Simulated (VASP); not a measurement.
## TiTeSe: equation of state with PBEsol

TiTeSe:

```xyz
3
Lattice="3.6851 0.0000 0.0000 -1.8426 3.1914 0.0000 0.0000 0.0000 6.6348" Properties=species:S:1:pos:R:3 pbc="T T T"
Te    1.8426    1.0638    1.6698
Se    0.0000    2.1276    5.1062
Ti    0.0000    0.0000    6.4935
```

The cell comes from a database or a generator and needn't be the stable form of this composition.

- Program: VASP 6.6.1
- Task: equation of state
- Functional: PBEsol
- Potentials or basis: VASP PAW PBE potentials, release 64 (Te, Se, Ti_sv)
- Cutoff: 520 eV
- k mesh: 8 × 8 × 4
- Occupations: fermi-dirac, width 0.05 eV
- Spin: no spin polarisation
- Ladder: free
- Further INCAR settings: ALGO = Normal; EDIFF = 1e-07; NBANDS = 19

The equilibrium volume is 25.04 Å³/atom, the bulk modulus at fixed shape and positions is 72 GPa and the pressure derivative of the bulk modulus is 4.2.

Energy against volume, from the lowest point:
```tsv
volume (Å³/atom)	energy (meV/atom)
24.449	3.18
24.970	0.00
25.490	1.76
26.010	7.95
26.530	18.14
27.050	31.91
27.571	48.91
```

All runs of the series together: 6.4 min on 1 thread of Intel(R) Xeon(R) Platinum 8488C (Sapphire Rapids), with other jobs on the host.

Caveat: the cell was scaled at fixed shape and fractional positions, which overstates the stiffness of a crystal with free parameters, most of all of layers and chains; the PAW data sets were made with another functional, which shifts forces and pressure a little; this functional lacks dispersion, which binds the layers, so the pressure and a relaxed spacing across them are unreliable. The run has no spin-orbit coupling, so splittings on Te are missing.
